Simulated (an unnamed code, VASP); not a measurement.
# CsBr in two plane-wave programs

Aim: how closely do two programs agree when they are given the same cell, functional and k mesh? The cell is taken from a series of VASP runs on this material, whose earlier steps may have relaxed, scaled or displaced it; both programs get it as it stands.

Method: plane waves, with VASP 6.6.1 beside it; relaxation of cell and atoms at PBEsol and relaxation of cell and atoms at PBEsol with D3(BJ), in the unnamed code.

## (1) Starting point

Symmetry: Pm-3m, No. 221, cubic system. Conventional cell: a = 4.247 Å, b = 4.247 Å, c = 4.247 Å, α = 90.00°, β = 90.00°, γ = 90.00°. Cs has 8 Br at 3.68 Å nearest. Br has 8 Cs at 3.68 Å nearest. Farther neighbours and most contacts between anions are not listed.

Structure file:

```
Cs Br
1.0
     4.24720    0.00000    0.00000
     0.00000    4.24720    0.00000
     0.00000    0.00000    4.24720
Cs Br
1 1
Cartesian
  0.0000 0.0000 0.0000
  2.1236 2.1236 2.1236
```

## (2) VASP: relaxation of cell and atoms, PBEsol

The relaxed volume is the usual yardstick between codes: its relative difference is about their pressure difference at one cell divided by the bulk modulus.

Lines of VASP's logs that name or quote its potential files are left out.

The input, INCAR:

```
SYSTEM = CsBr
PREC = Accurate
ENCUT = 450
EDIFF = 1E-06
NELM = 100
ISMEAR = 0
SIGMA = 0.03
LREAL = .FALSE.
ALGO = Normal
GGA = PS
NBANDS = 14
LORBIT = 11
LWAVE = .FALSE.
LCHARG = .FALSE.
KPAR = 4
IBRION = 2
NSW = 50
ISIF = 3
EDIFFG = -0.006
```

The input, POSCAR:

```
CsBr
1.0
    4.2472002374      0.0000000000      0.0000000000
    0.0000000000      4.2472002374      0.0000000000
    0.0000000000      0.0000000000      4.2472002374
Cs Br
1 1
Direct
    0.0000000000      0.0000000000      0.0000000000
    0.5000000000      0.5000000000      0.5000000000
```

The input, KPOINTS:

```
Automatic mesh
0
Gamma
6 6 6
0 0 0
```

The projector-augmented-wave data sets are Cs_sv and Br (PBE family, release 64).

Command:

```console
$ mpirun -np 4 vasp_std
```

Numbers of over 12 decimals in the logs are rounded to 6 here.

The log of the run:

```text
[banner, memory and clock lines left out]
running    4 mpi-ranks, on    1 nodes
 distrk:  each k-point on    1 cores,    4 groups
 distr:  one band on    1 cores,    1 groups

 POSCAR found type information on POSCAR CsBr
 POSCAR found :  2 types and       2 ions
|                                                                             |
|               ----> ADVICE to this user running VASP <----                  |
|                                                                             |
|     You enforced a specific xc type in the INCAR file but a different       |
|     [... a line on the potential file left out ...]
|     I HOPE YOU KNOW WHAT YOU ARE DOING!                                     |
|                                                                             |

 LDA part: xc-table for (Slater+PW92), standard interpolation
 POSCAR, INCAR and KPOINTS ok, starting setup
 FFT: planning ... GRIDC
 FFT: planning ... GRID_SOFT
 FFT: planning ... GRID
 WAVECAR not read
 entering main loop
       N       E                     dE             d eps       ncg     rms          rms(c)
DAV:   1     0.868186292256E+02    0.86819E+02   -0.60098E+03   560   0.862E+02
DAV:   2    -0.134661178275E+00   -0.86953E+02   -0.79474E+02   828   0.155E+02
DAV:   3    -0.653502253766E+01   -0.64004E+01   -0.63803E+01   722   0.483E+01
DAV:   4    -0.658726003162E+01   -0.52237E-01   -0.52232E-01   668   0.518E+00
DAV:   5    -0.658753950044E+01   -0.27947E-03   -0.27947E-03   704   0.390E-01    0.171E+00
DAV:   6    -0.638091648219E+01    0.20662E+00   -0.19498E-01   662   0.252E+00    0.931E-01
DAV:   7    -0.634617872155E+01    0.34738E-01   -0.10606E-01   680   0.178E+00    0.527E-01
DAV:   8    -0.634722050778E+01   -0.10418E-02   -0.10956E-02   626   0.635E-01    0.924E-02
DAV:   9    -0.634710220038E+01    0.11831E-03   -0.12382E-03   698   0.204E-01    0.543E-02
DAV:  10    -0.634713416254E+01   -0.31962E-04   -0.13359E-04   656   0.788E-02    0.140E-02
DAV:  11    -0.634713764035E+01   -0.34778E-05   -0.30035E-05   656   0.322E-02    0.717E-03
DAV:  12    -0.634713643969E+01    0.12007E-05   -0.47062E-06   674   0.135E-02    0.166E-03
DAV:  13    -0.634713652105E+01   -0.81361E-07   -0.34531E-07   328   0.367E-03
   1 F= -.63471365E+01 E0= -.63471365E+01  d E =-.634714E+01
 curvature:   0.00 expect dE= 0.000E+00 dE for cont linesearch  0.000E+00
 trial: gam= 0.00000 g(F)=  0.000E+00 g(S)=  0.481E-06 ort = 0.000E+00 (trialstep = 0.100E+01)
 search vector abs. value=  0.481E-06
 reached required accuracy - stopping structural energy minimisation
```

From OUTCAR (step 2):

```text
ion  position               nearest neighbor table
   1  0.000  0.000  0.000-
   2  0.500  0.500  0.500-

  LATTYP: Found a simple cubic cell.
 ALAT       =     4.2472002374

 Subroutine GETGRP returns: Found 48 space group operations
 (whereof 48 operations were pure point group operations)

The static configuration has the point symmetry O_h .

 Found     20 irreducible k-points:

   k-points           NKPTS =     20   k-points in BZ     NKDIM =     20   number of bands    NBANDS=     14

   dimension x,y,z NGX =    30 NGY =   30 NGZ =   30
   dimension x,y,z NGXF=    60 NGYF=   60 NGZF=   60

   ENCUT  =  450.0 eV  33.07 Ry    5.75 a.u.   7.35  7.35  7.35*2*pi/ulx,y,z

   NELECT =      16.0000    total number of electrons

 k-points in reciprocal lattice and weights: Automatic mesh
   0.00000000  0.00000000  0.00000000       0.005
   0.16666667  0.00000000  0.00000000       0.028
   0.33333333  0.00000000  0.00000000       0.028
   0.50000000  0.00000000  0.00000000       0.014
   0.16666667  0.16666667  0.00000000       0.056
   0.33333333  0.16666667  0.00000000       0.111
   0.50000000  0.16666667  0.00000000       0.056
   0.33333333  0.33333333  0.00000000       0.056
   0.50000000  0.33333333  0.00000000       0.056
[...]
0.50000000  0.50000000  0.33333333       0.028
   0.50000000  0.50000000  0.50000000       0.005

 average (electrostatic) potential at core
       1 -49.3442       2 -63.4265

 E-fermi :  -0.0906

 k-point     1 :       0.0000    0.0000    0.0000
  band No.  band energies     occupation
    ...
      4      -6.5532      2.00000
      5      -6.5532      2.00000
      6      -0.2666      2.00000
      7      -0.2666      2.00000
      8      -0.2666      2.00000
      9       4.1573      0.00000
     10       4.4922      0.00000
     11       4.4922      0.00000
     12       8.9163      0.00000
     13       8.9163      0.00000
    ...

 k-point     2 :       0.1667    0.0000    0.0000
  band No.  band energies     occupation
    ...
      4      -6.5234      2.00000
      5      -6.5234      2.00000
      6      -0.7170      2.00000
      7      -0.3257      2.00000
      8      -0.3257      2.00000
      9       4.6776      0.00000
     10       4.8461      0.00000
     11       5.1375      0.00000
     12       8.7567      0.00000
     13       8.7567      0.00000
    ...

 k-point     3 :       0.3333    0.0000    0.0000
  band No.  band energies     occupation
    ...
      4      -6.4619      2.00000
      5      -6.4619      2.00000
      6      -1.4120      2.00000
      7      -0.4480      2.00000
      8      -0.4480      2.00000
      9       5.1730      0.00000
     10       6.2356      0.00000
     11       6.5951      0.00000
     12       8.6373      0.00000
     13       8.6373      0.00000
    ...

  Total       -0.0025781     -0.0025781     -0.0025781     -0.0000000     -0.0000000      0.0000000
  in kB       -0.0539140     -0.0539140     -0.0539140     -0.0000000     -0.0000000      0.0000000
  external PRESSURE =      -0.0539140 kB  Pullay stress =       0.0000000 kB

  energy-cutoff  :      450.00
  volume of cell :       76.61
      direct lattice vectors                 reciprocal lattice vectors
     4.247200237  0.000000000  0.000000000     0.235449224  0.000000000  0.000000000
     0.000000000  4.247200237  0.000000000     0.000000000  0.235449224  0.000000000
     0.000000000  0.000000000  4.247200237     0.000000000  0.000000000  0.235449224

 POSITION                                       TOTAL-FORCE (eV/Angst)
 -----------------------------------------------------------------------------------
      0.00000      0.00000      0.00000         0.000000      0.000000      0.000000
      2.12360      2.12360      2.12360         0.000000      0.000000      0.000000
 -----------------------------------------------------------------------------------
    total drift:                                0.000000      0.000000     -0.000000

  FREE ENERGIE OF THE ION-ELECTRON SYSTEM (eV)
  ---------------------------------------------------
  free  energy   TOTEN  =        -6.3471365210 eV

  energy  without entropy=       -6.3471365210  energy(sigma->0) =       -6.34713652

 reached required accuracy - stopping structural energy minimisation

 total charge
# of ion       s       p       d       tot
------------------------------------------
    1        1.849   4.688   0.034   6.572
    2        1.595   3.264   0.002   4.861
--------------------------------------------------
tot          3.444   7.953   0.037  11.433

[... 3 further parts left out ...]
```

CONTCAR:

```
CsBr
   1.00000000000000
     4.2472002374000004    0.0000000000000000    0.0000000000000000
     0.0000000000000000    4.2472002374000004    0.0000000000000000
     0.0000000000000000    0.0000000000000000    4.2472002374000004
  Cs              Br
     1     1
Direct
     0.0000000000000000    0.0000000000000000    0.0000000000000000
     0.5000000000000000    0.5000000000000000    0.5000000000000000
```

## (3) the unnamed code: relaxation of cell and atoms, PBEsol

The unnamed code runs on its default PAW (the set named soft_2) files.

The same cell, functional, mesh and smearing now go to the unnamed code, which takes its cutoff from its data sets.

The input, input.yaml:

```yaml
crystal:
  lattice:
    - [4.2472002374, 0.0, 0.0]
    - [0.0, 4.2472002374, 0.0]
    - [0.0, 0.0, 4.2472002374]
  atoms:
    - { symbol: Cs, position: [0.0, 0.0, 0.0] }
    - { symbol: Br, position: [0.5, 0.5, 0.5] }
hamiltonian:
  xc: pbesol
  pseudopotentials: { kind: paw }
kpoints:
  mp_grid: { grid: [6, 6, 6] }
scf:
  occupations: { method: gaussian, width: 0.03 }
relax:
  f_tol: 0.01
  max_steps: 60
  cell: { stress_tol: 0.05 }
output:
  forces: true
  stress: true
```

Command:

```console
$ dft run input.yaml --threads 4 --pin off --max-ram 9216MiB --backend cpu --events-out ev --progress --plain --runs-dir out
```

The log of the run:

```text
Engine: dft, aarch64-unknown-linux-gnu
Pseudopotentials: kind: paw
Pseudopotential: Cs, paw, valence charge 9, recommended cutoff 420 eV (normal), Cs.paw
Pseudopotential: Br, paw, valence charge 7, recommended cutoff 420 eV (normal), Br.paw
Functional definition: PBEsol
  exchange = pbesol_x
  correlation = pbesol_c
Crystal: 2 atoms, lattice volume = 76.614 Å³
Basis set: ecut = 420 eV, 1503 PW (Γ), exchange–correlation on 60×60×60 points (8 copies of the dense FFT grid, shifted against one another)
Bands: 12, of which v1, the nominal top of the filled ones, is band 8 counted from 1 (7 counted from 0)
Symmetry: 48 space group operations
Space group: Pm-3m (ITA 221), of the structure as read, at distance tolerance 4.2e-5 Å
k-points: 20 of 216
Non-local potential: Cs, projectors of the file, l = 0: 3, l = 1: 2, l = 2: 2, l = 3: 2
Non-local potential: Br, projectors of the file, l = 0: 2, l = 1: 2, l = 2: 2
PAW form: soft (Blöchl's): semilocal exchange-correlation on the pseudo side does not see the compensation charge
PAW frozen core: Cs, regenerated for the run's functional, and the local potential with it (the file was generated under x = pbe(κ = 0.804, μ = 0.219515), c = pbe(β = 0.066725))
PAW frozen core: Br, regenerated for the run's functional, and the local potential with it (the file was generated under x = pbe(κ = 0.804, μ = 0.219515), c = pbe(β = 0.066725))
PAW one-centre angular grid: Cs, 194 points (default); XC on 64 Gauss nodes
PAW one-centre angular grid: Br, 110 points (default); XC on 64 Gauss nodes
Initial density: superposition of atomic densities (neutral atoms: chi_scale 0, normalization atom), corrected by the library's trained network
Initial wavefunctions: pseudopotential atomic-orbital guess
Functional: x = pbesol(κ = 0.804, μ = 0.123457), c = pbesol(β = 0.046)
SCF iter   1: F=—  HF=-8325.831075 eV  |F-HF|=—  |Δ(HF+E_count)|=         —  Δρ=1.87e-3  dr2=4.50e-3  ethr=1.77e-3  ⟨swp⟩=8.0  Hψ=1698  notcnv=0
preconditioner: auto → Resta (q_TF=auto, 2.101 Å⁻¹)  ε∞=2.8  [insulator: Δε(μ)=4.405 eV  Ē_g=11.684 eV  σ=0.030 eV  W_gap=1.00  n_scr=18 (ndim 8)  ℏωp=15.9 eV  f_vac=0.000  D(μ)=0.00/eV (n_scr^D=0)  ε∞_Penn≈2.8]
SCF iter   2: F=—  HF=-8325.830801 eV  |F-HF|=—  |Δ(HF+E_count)|=   2.74e-4  Δρ=9.83e-4  dr2=1.04e-3  ethr=2.81e-5  ⟨swp⟩=2.2  Hψ=577  notcnv=0
SCF iter   3: F=—  HF=-8325.831030 eV  |F-HF|=—  |Δ(HF+E_count)|=   2.29e-4  Δρ=2.13e-4  dr2=2.99e-5  ethr=6.48e-6  ⟨swp⟩=2.0  Hψ=340  notcnv=0
SCF iter   4: F=—  HF=-8325.831064 eV  |F-HF|=—  |Δ(HF+E_count)|=   3.40e-5  Δρ=3.64e-5  dr2=1.50e-6  ethr=1.87e-7  ⟨swp⟩=2.1  Hψ=393  notcnv=0
iter 5 did not close the SCF: its close was put off for the readings that it lacked (scf_convergence_deferred on its scf_iter line)
SCF iter   5: F=-8325.831064 eV  HF=-8325.831064 eV  |F-HF|=1.45e-8  |Δ(HF+E_count)|=   2.99e-7  Δρ=9.09e-6  dr2=7.71e-8  ethr=9.35e-9  ⟨swp⟩=2.0  Hψ=380  notcnv=0
SCF iter   6: F=-8325.831064 eV  HF=-8325.831064 eV  |F-HF|=6.46e-10  |Δ(HF+E_count)|=   1.55e-8  Δρ=1.11e-6  dr2=1.15e-9  ethr=4.82e-10  ⟨swp⟩=3.0  Hψ=1014  notcnv=0
SCF 1 converged in 6 iterations: F = -8325.831064 eV  dr2 = 1.15e-9
  greatest PAW one-centre occupation: 0.926 electrons in one spin orbital (limit 2), on the Cs atom at site 0 (counted from 0), in its partial waves of l = 0
relax step   1: F+E_penalty+E_count = -8325.83106430 eV  Δ(F+E_penalty+E_count) = +0.000e0 eV  max|allowed force component| = 5.916e-31 eV/Å  Δτ_max = 0.0000 Å  P = -0.056 GPa  Ω = 76.614 Å³  (6 SCF iters, dr2 threshold 1.00e-7 eV, accepted)
[...]
relax step   2: F+E_penalty+E_count = -8325.83109970 eV  Δ(F+E_penalty+E_count) = -3.540e-5 eV  max|allowed force component| = 3.040e-31 eV/Å  Δτ_max = 0.0000 Å  P = -0.033 GPa  Ω = 76.502 Å³  energy of the carried Pulay correction = +4.318e-6 eV  (4 SCF iters, dr2 threshold 7.77e-9 eV, accepted)
[...]
relax step   3: F+E_penalty+E_count = -8325.83109638 eV  Δ(F+E_penalty+E_count) = +3.325e-6 eV  max|allowed force component| = 2.383e-31 eV/Å  Δτ_max = 0.0000 Å  P = -0.033 GPa  Ω = 76.502 Å³  stress off target by 3.30e-2 GPa  SCF on the basis re-selected at this cell (its energy is not comparable with the rows above)  (5 SCF iters)
basis re-selected at this cell: Δ(F+E_penalty+E_count) = +3.325e-6 eV, ΔP = +0.000 GPa vs the last step (what re-selecting the basis moved, of the pressure what is left beyond the Pulay correction that the steps carried, after the strain that the cell walked since its last selection, with what the two solves' SCF thresholds leave and, on support functions, any second-order correction that the steps lacked; it is no m [...]
SCF converged after 5 iterations
Free energy (F): -8325.831096 eV
Harris-Foulkes:  -8325.831096 eV  (|F-HF|=0.00e0)
Internal energy: -8325.831096 eV  (E = F + TS)
E sigma→0 (E₀):  -8325.831096 eV
Fermi energy:    5.452010 eV
--- Per-component energies (eV) ---
  E_band       = -54.672506
  E_kinetic    = 276.945227
  E_local      = -403.584100  (includes V_loc(G=0)·N_el)
  E_nonlocal   = 101.677765
  E_hartree    = 117.655932
  E_xc         = -435.505582
  E_vxc        = -231.676195  (∫ρ·V_xc dr)
  E_paw        = -7186.309041  (= ΣΔE_a)
  E_vpaw       = -33.347055  (= ΣTr[D̂ρ^β])
  E_aug_tail   = -0.000001  (compensation charges beyond the density's cutoff)
  E_ewald      = -796.947727
  E_core_change = 0.236430  (= ΣΔE_core)
  E_smearing   = -0.000000  (= −TS)
  E_closure    = -0.000000  (closes the sum)
  Σ components = -8325.831096   (vs F -8325.831096, Δ=0.00e0)
--- Forces (eV/Å), atoms counted from 1 ---
  atom   1  Cs    -0.00000000    -0.00000000     0.00000000
  atom   2  Br    -0.00000000     0.00000000    -0.00000000
  max |Σ_I F_I| component: 4.44e-31 eV/Å
--- Stress (GPa, compression-positive) ---
       -0.032965       0.000000      -0.000000
        0.000000      -0.032965       0.000000
       -0.000000       0.000000      -0.032965
  P = ⅓ Tr σ = -0.0330 GPa (-0.330 kbar)
--- Relaxed structure (2 steps of the walk, 2 accepted, 1 SCFs on fresh bases) ---
  F+E_penalty+E_count = -8325.83109638 eV   max|allowed force component| = 2.383e-31 eV/Å   (the final SCF, on the basis selected at the relaxed cell)
  cell:  # Å, volume = 76.5018 Å³
    - [4.245126, 0, 0]
    - [0, 4.245126, 0.0]
    - [0, 0.0, 4.245126]
  atoms:
    - { symbol: Cs, position: [0, 0, 0] }
    - { symbol: Br, position: [0.5, 0.5, 0.5] }
```

Run time: 0.99 s. Hardware: 4 threads of Arm Neoverse V2, shared host; peak memory 0.35 GiB; 3.1 s of CPU time.

(Continued in part 2 of 2.)

[Lines on the potential files, build, host, timing and source positions are cut from VASP's logs without a mark.]

[Logs are printed without paths, hosts, clocks, repeated set-up lines and the standing remarks that a program may print on its own settings, such as how far it seeks lower states.]

[Hosts, paths, dates, database ids (printed as entryN), source tags and the programs' standing remarks are cut or masked in the printed files.]
